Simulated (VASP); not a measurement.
## Nb2CS2: work function with PBE

Slab: Nb2CS2, a slab with vacuum.

```
CELL_PARAMETERS angstrom
3.27400 0.00000 0.00000
-1.63700 2.83536 0.00000
0.00000 0.00000 28.75109
ATOMIC_POSITIONS crystal
S 0.00000 0.00000 0.26086
S 0.33333 0.66667 0.44391
S 0.66667 0.33333 0.55609
S 0.00000 0.00000 0.73914
Nb 0.33333 0.66667 0.31636
Nb 0.00000 0.00000 0.38840
Nb 0.00000 0.00000 0.61160
Nb 0.66667 0.33333 0.68364
C 0.66667 0.33333 0.35238
C 0.33333 0.66667 0.64762
```

* Program: VASP 6.6.1
* Task: work function
* Functional: PBE
* Potentials or basis: VASP PAW PBE potentials, release 64 (S, Nb_sv, C)
* Cutoff: 520 eV
* k mesh: 7 × 7 × 1
* Occupations: fermi-dirac, width 0.05 eV
* Spin: no spin polarisation
* Dipole correction: yes
* Further INCAR settings: ALGO = Normal; EDIFF = 1e-06

The largest force is 3.567 eV/Å, the band gap on the k mesh is none (metal or under the smearing width) and the work function of the upper face is 5.85 eV. The work function of the lower face is 5.85 eV.

Forces on the atoms (eV/Å):
```
S    0.000  0.000 -1.036
S    0.000  0.000  0.950
S    0.000  0.000 -0.950
S    0.000  0.000  1.036
Nb   0.000  0.000 -3.551
Nb   0.000  0.000  3.567
Nb   0.000  0.000 -3.567
Nb   0.000  0.000  3.551
C    0.000  0.000 -0.019
C    0.000  0.000  0.019
```

Levels at points of the mesh, in eV from the Fermi level:
```
           k point  band 40  band 41  band 42  band 43  band 44  band 45
(0.00, 0.00, 0.00)    -1.17     0.11     0.11     0.14     0.14     0.71
```

Run time: 2.4 min on 1 thread of AMD EPYC 9R45 (Zen 5) (shared host), peak memory 0.34 GiB.
